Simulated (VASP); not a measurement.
# Gap, carriers and strain in MoS2, part 9 of 11

Aim: the gap of MoS2, the masses at its band edges and their response to strain. The start is a computed cell from the Materials Project.

VASP 6.6.1, plane waves and PAW; the level of theory is named at each step.

So far, least gap on mesh and path (eV): step 3 (bands on a dense mesh) 1.55; step 8 (k-mesh 10×10×2, points per path segment 16) 1.55; step 10 (k-mesh 10×10×2, points per path segment 16, strain hydrostatic …) 1.67; step 16 (k-mesh 10×10×2, points per path segment 16, strain along x 0.5 %) 1.48; step 18 (k-mesh 10×10×2, points per path segment 16, strain along y -0.5 …) 1.61.

## 19. Strained cell, atoms relaxed, box 17.3 Å (run 2)

Level of this step: PBEsol; plane waves and PAW (Mo_sv, S) (VASP).

Input file INCAR:

```
SYSTEM = MoS2
PREC = Accurate
ENCUT = 400
EDIFF = 1E-06
NELM = 100
ISMEAR = 0
SIGMA = 0.02
LREAL = .FALSE.
ALGO = Normal
GGA = PS
NBANDS = 19
LASPH = .TRUE.
LORBIT = 11
LWAVE = .FALSE.
LCHARG = .FALSE.
KPAR = 4
IBRION = 2
NSW = 30
ISIF = 2
EDIFFG = -0.003
```

Input file POSCAR:

```
MoS2
1.0
    3.1841259980      0.0000000000      0.0000000000
   -1.5920629990      2.7713216730      0.0000000000
    0.0000000000      0.0000000000     17.3346000000
Mo S
1 2
Direct
    0.0000000000      0.0000000000      0.0000000000
    0.3333333330      0.6666666670      0.0890605251
    0.3333333330      0.6666666670      0.9109394749
```

Input file KPOINTS:

```
Automatic mesh
0
Gamma
10 10 2
0 0 0
```

The projector-augmented-wave data sets are Mo_sv and S (PBE family, release 64).

Started as:

```console
$ mpirun -np 4 vasp_std
```

Output:

```text
[... set-up lines as in an earlier step ...]
 entering main loop
       N       E                     dE             d eps       ncg     rms          rms(c)
DAV:   1     0.125938751411E+03    0.12594E+03   -0.11299E+04  3204   0.939E+02
DAV:   2    -0.168884339421E+02   -0.14283E+03   -0.14024E+03  3242   0.233E+02
DAV:   3    -0.248021745645E+02   -0.79137E+01   -0.78495E+01  3047   0.486E+01
DAV:   4    -0.249266133436E+02   -0.12444E+00   -0.12424E+00  3072   0.650E+00
[...]
DAV:  20    -0.233989721215E+02   -0.12715E-04   -0.99409E-07  2273   0.302E-03    0.743E-04
DAV:  21    -0.233989737537E+02   -0.16323E-05   -0.82419E-08  1997   0.893E-04    0.482E-04
DAV:  22    -0.233989743200E+02   -0.56629E-06   -0.21001E-08  1631   0.419E-04
   1 F= -.23398974E+02 E0= -.23398974E+02  d E =-.233990E+02
[... from here on, the cycles between the ionic steps are left out ...]
   2 F= -.23399130E+02 E0= -.23399130E+02  d E =-.155570E-03
   3 F= -.23399130E+02 E0= -.23399130E+02  d E =-.155277E-03
   4 F= -.23399130E+02 E0= -.23399130E+02  d E =-.155250E-03
   5 F= -.23399134E+02 E0= -.23399134E+02  d E =-.492565E-05
   6 F= -.23399135E+02 E0= -.23399135E+02  d E =-.542635E-05
[...]
reached required accuracy - stopping structural energy minimisation
```

Elapsed: 88 s, on 4 MPI ranks of AMD EPYC 7R43, shared host; peak memory 1.2 GiB; 4.9 min of CPU time.

OUTCAR, selected parts (step 19):

```text
  Total       -1.4335614     -1.6980694     -0.1090268      0.0000000      0.0000000      0.0000000
  in kB      -15.0153638    -17.7858661     -1.1419655      0.0000000      0.0000000      0.0000000
  external PRESSURE =     -11.3143985 kB  Pullay stress =       0.0000000 kB

 POSITION                                       TOTAL-FORCE (eV/Angst)
 -----------------------------------------------------------------------------------
      0.00000      0.00106      0.00000         0.000000     -0.001088      0.000000
     -0.00000      1.84702      1.54115        -0.000000      0.000544     -0.000054
     -0.00000      1.84702     15.79345        -0.000000      0.000544      0.000054
 -----------------------------------------------------------------------------------
    total drift:                                0.000002     -0.000051      0.000000

  FREE ENERGIE OF THE ION-ELECTRON SYSTEM (eV)
  ---------------------------------------------------
  free  energy   TOTEN  =       -23.3991349966 eV

  energy  without entropy=      -23.3991349966  energy(sigma->0) =      -23.39913500

[... 2 parts as in an earlier step ...]

[... 2 further parts left out ...]
[key lines of the parts left out:]
E-fermi :  -1.3417
```

## 20. Bands of the strained cell, box 17.3 Å (run 2)

Edit INCAR of step 19 so:

```diff
@@ -10,3 +10,3 @@
 GGA = PS
-NBANDS = 19
+NBANDS = 26
 LASPH = .TRUE.
@@ -16,5 +16,2 @@
 KPAR = 4
-IBRION = 2
-NSW = 30
 ISIF = 2
-EDIFFG = -0.003
```

Input file POSCAR:

```
MoS2
1.0
    3.1841259980      0.0000000000      0.0000000000
   -1.5920629990      2.7713216730      0.0000000000
    0.0000000000      0.0000000000     17.3346000000
Mo S
1 2
Direct
    0.0001905117      0.0003810235      0.0000000000
    0.3332380771      0.6664761553      0.0889060266
    0.3332380771      0.6664761553      0.9110939734
```

KPOINTS is that of step 19.

Input file KPOINTS_OPT:

```
Line mode
16
Line-mode
Reciprocal
  0.00000000   0.00000000   0.00000000 GAMMA
 -0.66501242   0.33250621   0.00000000 X

 -0.66501242   0.33250621   0.00000000 X
 -0.50000000   0.00000000   0.00000000 S

 -0.50000000   0.00000000   0.00000000 S
 -0.50000000   0.00000000   0.50000000 R

 -0.50000000   0.00000000   0.50000000 R
 -0.66501242   0.33250621   0.50000000 A

 -0.66501242   0.33250621   0.50000000 A
  0.00000000   0.00000000   0.50000000 Z

  0.00000000   0.00000000   0.50000000 Z
  0.00000000   0.00000000   0.00000000 GAMMA

  0.00000000   0.00000000   0.00000000 GAMMA
  0.00000000  -0.50000000   0.00000000 Y

  0.00000000  -0.50000000   0.00000000 Y
 -0.33498758  -0.33250621   0.00000000 X1

 -0.33498758  -0.33250621   0.00000000 X1
 -0.33498758  -0.33250621   0.50000000 A1

 -0.33498758  -0.33250621   0.50000000 A1
  0.00000000  -0.50000000   0.50000000 T

  0.00000000  -0.50000000   0.50000000 T
  0.00000000  -0.50000000   0.00000000 Y

  0.00000000   0.00000000   0.50000000 Z
  0.00000000  -0.50000000   0.50000000 T
```

Started as:

```console
$ mpirun -np 4 vasp_std
```

Output:

```text
[... set-up lines as in an earlier step ...]
 entering main loop
       N       E                     dE             d eps       ncg     rms          rms(c)
DAV:   1     0.115875736023E+03    0.11588E+03   -0.10883E+04  4160   0.684E+02
DAV:   2    -0.172552452709E+02   -0.13313E+03   -0.12829E+03  4252   0.186E+02
DAV:   3    -0.247917072271E+02   -0.75365E+01   -0.74488E+01  3930   0.374E+01
DAV:   4    -0.249239079299E+02   -0.13220E+00   -0.13208E+00  4302   0.545E+00
[...]
DAV:  20    -0.233991321954E+02   -0.29418E-05   -0.75332E-08  2858   0.110E-03    0.400E-04
DAV:  21    -0.233991346792E+02   -0.24839E-05   -0.60723E-08  2838   0.690E-04    0.261E-04
DAV:  22    -0.233991349098E+02   -0.23055E-06   -0.26044E-09  2668   0.186E-04
   1 F= -.23399135E+02 E0= -.23399135E+02  d E =-.328320E-11
 Start KPOINTS_OPT (optional k-point list driver)
k-point batch [1-62\192]
       N       E                     dE             ncg
DAV:   1    -0.204698568279E+05   -0.68747E+05     4104
DAV:   2    -0.282191152944E+05   -0.77493E+04     4324
DAV:   3    -0.286236356584E+05   -0.40452E+03     3944
DAV:   4    -0.286302545796E+05   -0.66189E+01     4326
DAV:   5    -0.286303965033E+05   -0.14192E+00     4212
DAV:   6    -0.286304013228E+05   -0.48194E-02     4512
DAV:   7    -0.286304014569E+05   -0.13416E-03     4158
DAV:   8    -0.286304014624E+05   -0.54907E-05     3710
DAV:   9    -0.286304014627E+05   -0.30481E-06     3030
[...]
k-point batch [187-192\192]
       N       E                     dE             ncg
DAV:   1     0.407711850513E+05   -0.66831E+04      392
DAV:   2     0.400189007466E+05   -0.75228E+03      412
DAV:   3     0.399763033771E+05   -0.42597E+02      368
DAV:   4     0.399756084478E+05   -0.69493E+00      408
DAV:   5     0.399755924443E+05   -0.16003E-01      390
DAV:   6     0.399755919249E+05   -0.51936E-03      408
DAV:   7     0.399755919056E+05   -0.19308E-04      398
DAV:   8     0.399755919048E+05   -0.87441E-06      376
```

Run time: 2.4 min. Hardware: 4 MPI ranks; peak memory 1.5 GiB; 8.1 min of CPU time.

OUTCAR, selected parts (step 20):

```text
  Total       -1.4353764     -1.6985247     -0.1122281      0.0000000      0.0000000      0.0000000
  in kB      -15.0343750    -17.7906352     -1.1754959      0.0000000      0.0000000      0.0000000
  external PRESSURE =     -11.3335020 kB  Pullay stress =       0.0000000 kB

 POSITION                                       TOTAL-FORCE (eV/Angst)
 -----------------------------------------------------------------------------------
     -0.00000      0.00106      0.00000         0.000000     -0.000657      0.000000
     -0.00000      1.84702      1.54115        -0.000000      0.000329      0.000407
     -0.00000      1.84702     15.79345        -0.000000      0.000329     -0.000407
 -----------------------------------------------------------------------------------
    total drift:                                0.000002      0.000045      0.000000

  FREE ENERGIE OF THE ION-ELECTRON SYSTEM (eV)
  ---------------------------------------------------
  free  energy   TOTEN  =       -23.3991349098 eV

  energy  without entropy=      -23.3991349098  energy(sigma->0) =      -23.39913491

[... 2 parts as in an earlier step ...]

[... 1 further part left out ...]
[key lines of the parts left out:]
E-fermi :  -1.3408
```

The electronic bands at the labelled points (eV, zero at the valence-band top; v1 is the highest filled band, c1 the lowest empty one):

| point | v4 | v3 | v2 | v1 | c1 | c2 | c3 | c4 |
| --- | --- | --- | --- | --- | --- | --- | --- | --- |
| Γ | -1.78 | -1.70 | -1.67 | 0.00 | 2.65 | 2.68 | 2.96 | 3.00 |
| 0.53 of the way | -3.36 | -2.17 | -1.13 | -0.93 | 1.90 | 2.43 | 2.63 | 4.25 |
| X | -3.68 | -2.95 | -2.18 | -0.14 | 1.48 | 3.05 | 3.50 | 4.81 |
| 0.47 of the way | -3.23 | -2.61 | -1.91 | -0.43 | 1.96 | 3.00 | 3.42 | 4.38 |
| S | -3.35 | -1.88 | -1.14 | -0.72 | 2.11 | 2.65 | 3.81 | 4.30 |
| 0.47 of the way | -3.35 | -1.88 | -1.14 | -0.72 | 2.11 | 2.65 | 3.81 | 4.30 |
| R | -3.35 | -1.88 | -1.14 | -0.72 | 2.11 | 2.65 | 3.81 | 4.30 |
| 0.47 of the way | -3.26 | -2.36 | -1.89 | -0.47 | 2.03 | 2.91 | 3.54 | 4.28 |
| A | -3.68 | -2.95 | -2.18 | -0.14 | 1.48 | 3.05 | 3.50 | 4.81 |
| 0.47 of the way | -3.36 | -2.17 | -1.13 | -0.93 | 1.90 | 2.43 | 2.63 | 4.25 |
| Z | -1.78 | -1.70 | -1.67 | 0.00 | 2.65 | 2.68 | 2.96 | 3.00 |
| 0.47 of the way | -1.78 | -1.70 | -1.67 | 0.00 | 2.65 | 2.68 | 2.96 | 3.00 |
| Γ | -1.78 | -1.70 | -1.67 | 0.00 | 2.65 | 2.68 | 2.96 | 3.00 |
| 0.47 of the way | -2.55 | -2.05 | -1.30 | -0.70 | 2.15 | 2.37 | 2.73 | 3.65 |
| Y | -3.30 | -1.90 | -1.10 | -0.74 | 2.11 | 2.64 | 3.82 | 4.31 |
| 0.47 of the way | -3.23 | -2.35 | -1.90 | -0.47 | 2.02 | 2.90 | 3.54 | 4.30 |
| X1 | -3.68 | -2.95 | -2.18 | -0.14 | 1.48 | 3.05 | 3.50 | 4.81 |
| 0.47 of the way | -3.68 | -2.95 | -2.18 | -0.14 | 1.48 | 3.05 | 3.50 | 4.81 |
| A1 | -3.68 | -2.95 | -2.18 | -0.14 | 1.48 | 3.05 | 3.50 | 4.81 |
| 0.47 of the way | -3.20 | -2.60 | -1.93 | -0.43 | 1.95 | 2.99 | 3.42 | 4.41 |
| T | -3.30 | -1.90 | -1.10 | -0.74 | 2.11 | 2.64 | 3.82 | 4.31 |
| 0.53 of the way | -3.30 | -1.90 | -1.10 | -0.74 | 2.11 | 2.64 | 3.82 | 4.31 |
| Y | -3.30 | -1.90 | -1.10 | -0.74 | 2.11 | 2.64 | 3.82 | 4.31 |
| jump to Z | -1.78 | -1.70 | -1.67 | 0.00 | 2.65 | 2.68 | 2.96 | 3.00 |
| 0.47 of the way | -2.55 | -2.05 | -1.30 | -0.70 | 2.15 | 2.37 | 2.73 | 3.65 |
| T | -3.30 | -1.90 | -1.10 | -0.74 | 2.11 | 2.64 | 3.82 | 4.31 |

Of the projections kept (Mo, S), the largest for each band there; the rest of the weight can lie on other orbitals:

| point | v4 | v3 | v2 | v1 | c1 | c2 | c3 | c4 |
| --- | --- | --- | --- | --- | --- | --- | --- | --- |
| Γ | S 0.93 | Mo 0.61 | Mo 0.62 | Mo 0.80 | S 0.51 | S 0.51 | S 0.60 | S 0.60 |
| X | S 0.65 | S 0.88 | S 0.62 | Mo 0.84 | Mo 0.93 | Mo 0.78 | Mo 0.80 | Mo 0.70 |
| S | Mo 0.57 | S 0.73 | S 0.82 | Mo 0.69 | Mo 0.96 | Mo 0.91 | Mo 0.64 | Mo 0.60 |
| R | Mo 0.57 | S 0.73 | S 0.82 | Mo 0.69 | Mo 0.96 | Mo 0.91 | Mo 0.64 | Mo 0.60 |
| A | S 0.65 | S 0.88 | S 0.62 | Mo 0.84 | Mo 0.93 | Mo 0.78 | Mo 0.80 | Mo 0.70 |
| Z | S 0.93 | Mo 0.61 | Mo 0.62 | Mo 0.80 | S 0.51 | S 0.51 | S 0.60 | S 0.60 |

For the least gap on mesh and path, step 8 gave 1.55 eV; this run, with strain along y 0.5 %, gives 1.48 eV.

## 21. Strained cell, atoms relaxed, box 17.2 Å

Edit INCAR of step 20 so:

```diff
@@ -10,3 +10,3 @@
 GGA = PS
-NBANDS = 26
+NBANDS = 19
 LASPH = .TRUE.
@@ -16,2 +16,5 @@
 KPAR = 4
+IBRION = 2
+NSW = 30
 ISIF = 2
+EDIFFG = -0.003
```

Input file POSCAR:

```
MoS2
1.0
    3.1841259980      0.0000000000      0.0000000000
   -1.5920629990      2.7575340030      0.0000000000
    0.0000000000      0.0000000000     17.2479270000
Mo S
1 2
Direct
    0.0000000000      0.0000000000      0.0000000000
    0.3333333330      0.6666666670      0.0890605251
    0.3333333330      0.6666666670      0.9109394749
```

KPOINTS is that of step 20.

Started as:

```console
$ mpirun -np 4 vasp_std
```

Output:

```text
[... set-up lines as in an earlier step ...]
 entering main loop
       N       E                     dE             d eps       ncg     rms          rms(c)
DAV:   1     0.130085752304E+03    0.13009E+03   -0.11248E+04  1432   0.937E+02
DAV:   2    -0.161070134527E+02   -0.14619E+03   -0.14378E+03  1434   0.234E+02
DAV:   3    -0.247821812093E+02   -0.86752E+01   -0.86057E+01  1419   0.501E+01
DAV:   4    -0.249134507341E+02   -0.13127E+00   -0.13107E+00  1402   0.652E+00
[...]
DAV:  20    -0.234050691010E+02   -0.97316E-05   -0.65565E-07  1043   0.218E-03    0.753E-04
DAV:  21    -0.234050708671E+02   -0.17661E-05   -0.92917E-08   908   0.780E-04    0.412E-04
DAV:  22    -0.234050711931E+02   -0.32600E-06   -0.93220E-09   694   0.373E-04
   1 F= -.23405071E+02 E0= -.23405071E+02  d E =-.234051E+02
[...]
N       E                     dE             d eps       ncg     rms          rms(c)
DAV:   1    -0.234058362007E+02   -0.76533E-03   -0.11052E-01  1064   0.151E+00    0.333E-01
DAV:   2    -0.234062193635E+02   -0.38316E-03   -0.51661E-03  1220   0.384E-01    0.169E-01
DAV:   3    -0.234062125831E+02    0.67804E-05   -0.12522E-04  1266   0.741E-02    0.918E-02
DAV:   4    -0.234062129931E+02   -0.41002E-06   -0.90711E-05  1157   0.515E-02    0.257E-02
DAV:   5    -0.234062073750E+02    0.56182E-05   -0.39166E-05  1162   0.358E-02    0.866E-03
DAV:   6    -0.234062068699E+02    0.50503E-06   -0.19581E-06   928   0.919E-03
   2 F= -.23406207E+02 E0= -.23406207E+02  d E =-.113568E-02
 trial-energy change:   -0.001136  1 .order   -0.001142   -0.002156   -0.000127
 step:   1.0640(harm=  1.0628)  dis= 0.00767  next Energy=   -23.406211 (dE=-0.114E-02)
[...]
N       E                     dE             d eps       ncg     rms          rms(c)
DAV:   1    -0.234062093908E+02   -0.20159E-05   -0.46782E-04  1082   0.983E-02    0.228E-02
DAV:   2    -0.234062109834E+02   -0.15926E-05   -0.23212E-05  1238   0.254E-02    0.106E-02
DAV:   3    -0.234062109260E+02    0.57357E-07   -0.50476E-07   727   0.492E-03
   3 F= -.23406211E+02 E0= -.23406211E+02  d E =-.113973E-02
[...]
reached required accuracy - stopping structural energy minimisation
```

Elapsed: 41 s, on 4 MPI ranks; peak memory 0.96 GiB.

Parts of OUTCAR (step 21):

```text
  Total       -1.3467866     -1.3467866     -0.1112677      0.0000000      0.0000000     -0.0000000
  in kB      -14.2482442    -14.2482442     -1.1771498      0.0000000      0.0000000     -0.0000000
  external PRESSURE =      -9.8912127 kB  Pullay stress =       0.0000000 kB

 POSITION                                       TOTAL-FORCE (eV/Angst)
 -----------------------------------------------------------------------------------
      0.00000      0.00000      0.00000        -0.000000      0.000000      0.000000
     -0.00000      1.83836      1.54378         0.000000      0.000000     -0.000009
     -0.00000      1.83836     15.70414         0.000000     -0.000000      0.000009
 -----------------------------------------------------------------------------------
    total drift:                                0.000002     -0.000001     -0.000000

  FREE ENERGIE OF THE ION-ELECTRON SYSTEM (eV)
  ---------------------------------------------------
  free  energy   TOTEN  =       -23.4062109260 eV

  energy  without entropy=      -23.4062109260  energy(sigma->0) =      -23.40621093

[... 2 parts as in an earlier step ...]

[... 2 further parts left out ...]
[key lines of the parts left out:]
E-fermi :  -1.3015
```

[end of part 9 of 11]

[Lines on the potential files, build, host, timing and source positions are cut from VASP's logs without a mark.]

[Logs are printed without paths, hosts, clocks, repeated set-up lines and the standing remarks that a program may print on its own settings, such as how far it seeks lower states.]

[Hosts, paths, dates, database ids (printed as entryN), source tags and the programs' standing remarks are cut or masked in the printed files.]

[In band tables of VASP the shares of atoms and orbitals are scaled to a sum of 1 inside the atoms' spheres.]
